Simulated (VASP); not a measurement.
# Rb2H6Pt (Fm-3m) in VASP: notebook, part 2 of 2

VASP 6.6.1.

## Step 3: Relaxation of cell and atoms, PBE

This run uses another cell than the first one, of 17.19 Å³/atom, 0.968 times its volume.

File INCAR:

```
SYSTEM = Rb2H6Pt
PREC = Accurate
ENCUT = 600
EDIFF = 1E-6
ISMEAR = 0
SIGMA = 0.02
LREAL = .False.
LASPH = .True.
NELM = 100
ALGO = Normal
ISIF = 3
LWAVE = .False.
LCHARG = .False.
GGA = PE
IBRION = 2
NSW = 100
EDIFFG = -0.01
```

File KPOINTS:

```
Automatic mesh
0
Gamma
  6 6 6
  0 0 0
```

File POSCAR:

```
Rb2H6Pt
1.0
    0.0000000000      4.2607960700      4.2607960700
    4.2607960700      0.0000000000      4.2607960700
    4.2607960700      4.2607960700      0.0000000000
Rb H Pt
2 6 1
Direct
    0.7500000000      0.7500000000      0.7500000000
    0.2500000000      0.2500000000      0.2500000000
    0.8073053400      0.8073053400      0.1926946600
    0.1926946600      0.8073053400      0.1926946600
    0.8073053400      0.1926946600      0.1926946600
    0.1926946600      0.1926946600      0.8073053400
    0.8073053400      0.1926946600      0.8073053400
    0.1926946600      0.8073053400      0.8073053400
    0.0000000000      0.0000000000      0.0000000000
```

Potentials or basis: VASP PAW PBE potentials, release 64 (Rb_sv, H, Pt).

Run with:

```sh
$ cat potpaw_PBE.64/Rb_sv/POTCAR potpaw_PBE.64/H/POTCAR potpaw_PBE.64/Pt/POTCAR > POTCAR
$ mpirun -np 1 vasp_std > vasp.out
```

OUTCAR:

```text
SYSTEM = Rb2H6Pt
   PREC = Accurate
   ENCUT = 600
   EDIFF = 1E-6
   ISMEAR = 0
   LREAL = .False.
   LASPH = .True.
   NELM = 100
   ISIF = 3
   GGA = PE
   IBRION = 2
   NSW = 100
   EDIFFG = -0.01

 ion  position               nearest neighbor table
   1  0.750  0.750  0.750-   3 3.05   7 3.05   8 3.05   3 3.05   4 3.05   5 3.05   5 3.05   6 3.05
                             7 3.05   4 3.05   6 3.05   8 3.05   9 3.69   9 3.69   9 3.69   9 3.69
   2  0.250  0.250  0.250-   3 3.05   5 3.05   7 3.05   3 3.05   4 3.05   8 3.05   6 3.05   7 3.05
                             8 3.05   4 3.05   5 3.05   6 3.05   9 3.69   9 3.69   9 3.69   9 3.69
   3  0.807  0.807  0.193-   9 1.64   1 3.05   1 3.05   2 3.05   2 3.05
   4  0.193  0.807  0.193-   9 1.64   1 3.05   2 3.05   1 3.05   2 3.05
   5  0.807  0.193  0.193-   9 1.64   1 3.05   2 3.05   1 3.05   2 3.05
   6  0.193  0.193  0.807-   9 1.64   1 3.05   2 3.05   1 3.05   2 3.05
[... 203 lines left out ...]
  Total        0.9730746      0.9730746      0.9730746      0.0000000      0.0000000      0.0000000
  in kB       10.0775383     10.0775383     10.0775383      0.0000000      0.0000000      0.0000000
  external PRESSURE =      10.0775383 kB  Pullay stress =       0.0000000 kB
[... 245 lines left out ...]
--------------------------------------- Ionic step        7  -------------------------------------------

 number of electron      34.0000000 magnetization

 Free energy of the ion-electron system (eV)
  ---------------------------------------------------
  ext. energy  EPLUGINS =         0.00000000
  ---------------------------------------------------
  free energy    TOTEN  =       -31.83662534 eV

  energy without entropy =      -31.83662534  energy(sigma->0) =      -31.83662534

 E-fermi :  -1.8015     XC(G=0):  -7.3352

 val. band max:       -1.9671039743   @ k =  -0.3333   0.3333   0.0000
 cond. band min:       2.1123733527   @ k =   0.5000   0.5000   0.0000
 fundamental gap:      4.0794773269
 Fermi energy:        -1.8015071016

 k-point     1 :       0.0000    0.0000    0.0000
  band No.  band energies     occupation
      1     -26.5127      2.00000
      2     -26.4784      2.00000
      3     -10.7116      2.00000
      4     -10.7116      2.00000
      5     -10.7116      2.00000
      6     -10.5336      2.00000
[... 425 lines left out ...]
  FREE ENERGIE OF THE ION-ELECTRON SYSTEM (eV)
  ---------------------------------------------------
  free  energy   TOTEN  =       -31.8366253429 eV

  energy  without entropy=      -31.8366253429  energy(sigma->0) =      -31.83662534

 reached required accuracy - stopping structural energy minimisation
```

OSZICAR:

```text
N       E                     dE             d eps       ncg     rms          rms(c)
DAV:   1     0.206747785101E+03    0.20675E+03   -0.15920E+04   704   0.146E+03
DAV:   2    -0.218587939241E+02   -0.22861E+03   -0.21972E+03  1014   0.272E+02
DAV:   3    -0.344626681803E+02   -0.12604E+02   -0.12566E+02   890   0.681E+01
DAV:   4    -0.347794282857E+02   -0.31676E+00   -0.31639E+00  1122   0.882E+00
[... 65 lines left out ...]
DAV:   4    -0.318365931056E+02    0.34281E-03   -0.26451E-03   934   0.239E-01    0.372E-02
DAV:   5    -0.318366072921E+02   -0.14186E-04   -0.24756E-04   866   0.924E-02    0.290E-02
DAV:   6    -0.318366274253E+02   -0.20133E-04   -0.40234E-05   842   0.484E-02    0.995E-03
DAV:   7    -0.318366263158E+02    0.11095E-05   -0.63147E-06  1096   0.120E-02    0.501E-03
DAV:   8    -0.318366253429E+02    0.97285E-06   -0.62014E-07   508   0.485E-03
   7 F= -.31836625E+02 E0= -.31836625E+02  d E =-.317476E-02
```

Wall time 5 min (1 thread of Intel Xeon Platinum 8259CL at 2.50GHz (Skylake/Cascade Lake), shared host); peak memory 0.38 GiB.

Results:

```
Free energy                            : -31.8366 eV
Relaxed volume                         : 17.75 Å³/atom
Relaxed cell                           : a = 6.090 Å, b = 6.090 Å, c = 6.090 Å, α = 60.00°, β = 60.00°, γ = 60.00°
Space group after relaxing (to 0.05 Å) : Fm-3m (No. 225)
Energy gained by relaxing              : 1.4 meV/atom
Ionic steps                            : 7
Pressure after relaxing                : 0.0 GPa
Band gap on the k mesh                 : 4.08 eV, indirect (least direct gap 4.09 eV)
```

Forces in eV/Å, atoms in the order of the input:
```
Rb   0.000  0.000  0.000
Rb   0.000  0.000  0.000
H    0.000  0.000 -0.003
H    0.000  0.003  0.000
H    0.003  0.000  0.000
H    0.000  0.000  0.003
H    0.000 -0.003  0.000
H   -0.003  0.000  0.000
Pt   0.000  0.000  0.000
```

The path:
```csv
step,energy change (eV),largest force (eV/Å),pressure (GPa),volume (Å³)
1,0.0000,0.1603,1.01,154.70
2,-0.0084,0.0960,-0.06,157.14
3,-0.0090,0.0464,0.14,156.65
4,-0.0098,0.0400,0.13,157.08
5,-0.0116,0.0199,0.07,158.37
6,-0.0116,0.0216,-0.04,160.96
7,-0.0122,0.0025,0.01,159.75
```

Final structure:
```cif
data_structure
_symmetry_space_group_name_H-M 'P 1'
_symmetry_Int_Tables_number 1
_cell_length_a 6.0904
_cell_length_b 6.0904
_cell_length_c 6.0904
_cell_angle_alpha 60.000
_cell_angle_beta 60.000
_cell_angle_gamma 60.000
_cell_volume 159.75
loop_
_atom_site_label
_atom_site_type_symbol
_atom_site_fract_x
_atom_site_fract_y
_atom_site_fract_z
_atom_site_occupancy
Rb1 Rb 0.75000 0.75000 0.75000 1
Rb2 Rb 0.25000 0.25000 0.25000 1
H1 H 0.80813 0.80813 0.19187 1
H2 H 0.19187 0.80813 0.19187 1
H3 H 0.80813 0.19187 0.19187 1
H4 H 0.19187 0.19187 0.80813 1
H5 H 0.80813 0.19187 0.80813 1
H6 H 0.19187 0.80813 0.80813 1
Pt1 Pt 0.00000 0.00000 0.00000 1
```

Levels at points of the mesh, in eV from the valence-band top:
| k point | band 15 | band 16 | band 17 | band 18 | band 19 | band 20 |
| --- | --- | --- | --- | --- | --- | --- |
| (0.00, 0.00, 0.00) | -0.26 | -0.26 | -0.26 | 4.92 | 5.67 | 5.67 |
| (0.50, 0.00, 0.00) | -0.59 | -0.04 | -0.04 | 5.49 | 5.49 | 6.50 |
| (0.50, 0.50, 0.00) | -0.59 | -0.01 | -0.01 | 4.08 | 6.36 | 6.84 |

Caveat: spin-orbit coupling is left out, which moves the levels of the heavy elements.

## Step 4: Single point, PBE

This run uses another cell than the first one, of 17.19 Å³/atom, 0.968 times its volume.

File INCAR:

```
PREC = Accurate
ENCUT = 520
EDIFF = 1E-6
ISMEAR = 0
SIGMA = 0.1
LREAL = F
LASPH = T
NELM = 100
ALGO = Fast
ISIF = 2
LWAVE = F
LCHARG = F
GGA = PE
NBANDS = 27
```

File KPOINTS:

```
Automatic mesh
0
Gamma
  4 4 4
```

POSCAR is that of step 3.

Potentials or basis: VASP PAW PBE potentials, release 64 (Rb_sv, H, Pt).

Run with:

```sh
$ cat potpaw_PBE.64/Rb_sv/POTCAR potpaw_PBE.64/H/POTCAR potpaw_PBE.64/Pt/POTCAR > POTCAR
$ mpirun -np 1 vasp_std > vasp.out
```

OUTCAR:

```text
PREC = Accurate
   ENCUT = 520
   EDIFF = 1E-6
   ISMEAR = 0
   LREAL = F
   LASPH = T
   NELM = 100
   ISIF = 2
   GGA = PE

 ion  position               nearest neighbor table
   1  0.750  0.750  0.750-   3 3.05   7 3.05   8 3.05   3 3.05   4 3.05   5 3.05   5 3.05   6 3.05
                             7 3.05   4 3.05   6 3.05   8 3.05   9 3.69   9 3.69   9 3.69   9 3.69
   2  0.250  0.250  0.250-   3 3.05   5 3.05   7 3.05   3 3.05   4 3.05   8 3.05   6 3.05   7 3.05
                             8 3.05   4 3.05   5 3.05   6 3.05   9 3.69   9 3.69   9 3.69   9 3.69
   3  0.807  0.807  0.193-   9 1.64   1 3.05   1 3.05   2 3.05   2 3.05
   4  0.193  0.807  0.193-   9 1.64   1 3.05   2 3.05   1 3.05   2 3.05
   5  0.807  0.193  0.193-   9 1.64   1 3.05   2 3.05   1 3.05   2 3.05
   6  0.193  0.193  0.807-   9 1.64   1 3.05   2 3.05   1 3.05   2 3.05
   7  0.807  0.193  0.807-   9 1.64   1 3.05   1 3.05   2 3.05   2 3.05
   8  0.193  0.807  0.807-   9 1.64   1 3.05   1 3.05   2 3.05   2 3.05
   9  0.000  0.000  0.000-   3 1.64   4 1.64   5 1.64   6 1.64   7 1.64   8 1.64   1 3.69   1 3.69
                             1 3.69   2 3.69   1 3.69   2 3.69   2 3.69   2 3.69

  LATTYP: Found a face centered cubic cell.
 ALAT       =     8.5215921400

  Lattice vectors:

 A1 = (   0.0000000000,   4.2607960700,   4.2607960700)
 A2 = (   4.2607960700,   0.0000000000,   4.2607960700)
 A3 = (   4.2607960700,   4.2607960700,   0.0000000000)

Analysis of symmetry for initial positions (statically):
=====================================================================
 Subroutine PRICEL returns:
 Original cell was already a primitive cell.

 Routine SETGRP: Setting up the symmetry group for a
 face centered cubic supercell.

 Subroutine GETGRP returns: Found 48 space group operations
 (whereof 48 operations were pure point group operations)
 out of a pool of 48 trial point group operations.

The static configuration has the point symmetry O_h .

[... 136 lines left out ...]
   AEXX    =    0.0000 exact exchange contribution
   IVDW    =     0    specifies the selected vdW correction
   LEPSILON=     F    determine dielectric tensor
   LRPA    =     F    only Hartree local field effects (RPA)
 non-spin polarized calculation
 RMM-DIIS sequential band-by-band and
 Gauss-broadening in eV      SIGMA  =   0.10
  energy-cutoff  :      520.00
  volume of cell :      154.70
 maximum number of plane-waves:      4279
 NGX is ok and might be reduce to    48
   NGX = 23   NGY = 23   NGZ = 23

 number of electron      33.9999996 magnetization

 Free energy of the ion-electron system (eV)
  ---------------------------------------------------
  ext. energy  EPLUGINS =         0.00000000
  ---------------------------------------------------
  free energy    TOTEN  =       -31.82213524 eV

  energy without entropy =      -31.82213524  energy(sigma->0) =      -31.82213524

 E-fermi :  -1.3460     XC(G=0):  -7.4582

 val. band max:       -1.8615349989   @ k =   0.5000   0.5000   0.0000
 cond. band min:       2.2369710525   @ k =   0.5000   0.5000   0.0000
 fundamental gap:      4.0985060514
 Fermi energy:        -1.3459761929

 k-point     1 :       0.0000    0.0000    0.0000
  band No.  band energies     occupation
      1     -26.3368      2.00000
      2     -26.2972      2.00000
      3     -10.5513      2.00000
      4     -10.5513      2.00000
      5     -10.5513      2.00000
      6     -10.3542      2.00000
[... 229 lines left out ...]
     26       7.4928      0.00000
     27       7.6458      0.00000

------------------------ aborting loop because EDIFF is reached ----------------------------------------

  FORCE on cell =-STRESS in cart. coord.  units (eV):
  Direction    XX          YY          ZZ          XY          YZ          ZX
  --------------------------------------------------------------------------------------
  -------------------------------------------------------------------------------------
  Total        0.9212060      0.9212060      0.9212060     -0.0000000     -0.0000000      0.0000000
  in kB        9.5403679      9.5403679      9.5403679     -0.0000000     -0.0000000      0.0000000
  external PRESSURE =       9.5403679 kB  Pullay stress =       0.0000000 kB

 VOLUME and BASIS-vectors are now :
 -----------------------------------------------------------------------------
  energy-cutoff  :      520.00
  volume of cell :      154.70
      direct lattice vectors                 reciprocal lattice vectors
     0.000000000  4.260796070  4.260796070    -0.117348963  0.117348963  0.117348963
     4.260796070  0.000000000  4.260796070     0.117348963 -0.117348963  0.117348963
     4.260796070  4.260796070  0.000000000     0.117348963  0.117348963 -0.117348963

 POSITION                                       TOTAL-FORCE (eV/Angst)
 -----------------------------------------------------------------------------------
      6.39119      6.39119      6.39119         0.000000      0.000000      0.000000
      2.13040      2.13040      2.13040         0.000000      0.000000      0.000000
      4.26080      4.26080      6.87953         0.000000      0.000000     -0.161681
      4.26080      1.64207      4.26080         0.000000      0.161681      0.000000
      1.64207      4.26080      4.26080         0.161681      0.000000      0.000000
      4.26080      4.26080      1.64207         0.000000      0.000000      0.161681
      4.26080      6.87953      4.26080         0.000000     -0.161681      0.000000
      6.87953      4.26080      4.26080        -0.161681      0.000000      0.000000
      0.00000      0.00000      0.00000         0.000000      0.000000      0.000000
 -----------------------------------------------------------------------------------
    total drift:                               -0.000000     -0.000000     -0.000000

  FREE ENERGIE OF THE ION-ELECTRON SYSTEM (eV)
  ---------------------------------------------------
  free  energy   TOTEN  =       -31.8221352441 eV

  energy  without entropy=      -31.8221352441  energy(sigma->0) =      -31.82213524
```

stdout:

```text
POSCAR found type information on POSCAR RbH Pt
 POSCAR found :  3 types and       9 ions
 scaLAPACK will be used
 LDA part: xc-table for (Slater+PW92), standard interpolation
 POSCAR, INCAR and KPOINTS ok, starting setup
 FFT: planning ... GRIDC
 FFT: planning ... GRID_SOFT
 FFT: planning ... GRID
 WAVECAR not read
 entering main loop
```

Wall time 61 s (1 thread of Intel Xeon Platinum 8259CL at 2.50GHz (Skylake/Cascade Lake), shared host); peak memory 0.33 GiB.

What came out:

- Free energy: -31.8221 eV
- Pressure: 1.0 GPa
- Largest force: 0.162 eV/Å
- Band gap on the k mesh: 4.10 eV, direct

Forces on the atoms (eV/Å):
```
Rb   0.000  0.000  0.000
Rb   0.000  0.000  0.000
H    0.000  0.000 -0.162
H    0.000  0.162  0.000
H    0.162  0.000  0.000
H    0.000  0.000  0.162
H    0.000 -0.162  0.000
H   -0.162  0.000  0.000
Pt   0.000  0.000  0.000
```

Levels at points of the mesh, in eV from the valence-band top:
| k point | band 14 | band 15 | band 16 | band 17 | band 18 | band 19 | band 20 | band 21 |
| --- | --- | --- | --- | --- | --- | --- | --- | --- |
| (0.00, 0.00, 0.00) | -0.61 | -0.29 | -0.29 | -0.29 | 5.00 | 5.73 | 5.73 | 9.01 |
| (0.50, 0.00, 0.00) | -0.62 | -0.62 | -0.05 | -0.05 | 5.56 | 5.56 | 6.63 | 6.67 |
| (0.50, 0.50, 0.00) | -0.63 | -0.63 | 0.00 | 0.00 | 4.10 | 6.44 | 6.97 | 7.12 |

Caveat: spin-orbit coupling is left out, which moves the levels of the heavy elements. A k mesh can miss the band edges.

## Step 5: Overview

| task | cell | k mesh | cutoff (eV) | smearing | gap on the mesh (eV) | pressure (GPa) |
| --- | --- | --- | --- | --- | --- | --- |
| single point | Fm-3m, 17.75 Å³/atom | 6 × 6 × 6 | 520 | gaussian 0.02 eV | 4.08 | -0.1 |
| relaxation of cell and atoms | relaxed | 6 × 6 × 6 | 600 | gaussian 0.02 eV | 4.08 | 0.0 |
| single point | Fm-3m, 17.19 Å³/atom | 4 × 4 × 4 | 520 | gaussian 0.1 eV | 4.10 | 1.0 |

Alike in all rows: level PBE; potentials or basis VASP PAW PBE potentials, release 64 (Rb_sv, H, Pt); no spin polarisation.

Caveats: spin-orbit coupling is left out, which moves the levels of the heavy elements.

Total energies depend on the potentials used, so only differences within one code and one set of settings carry meaning.
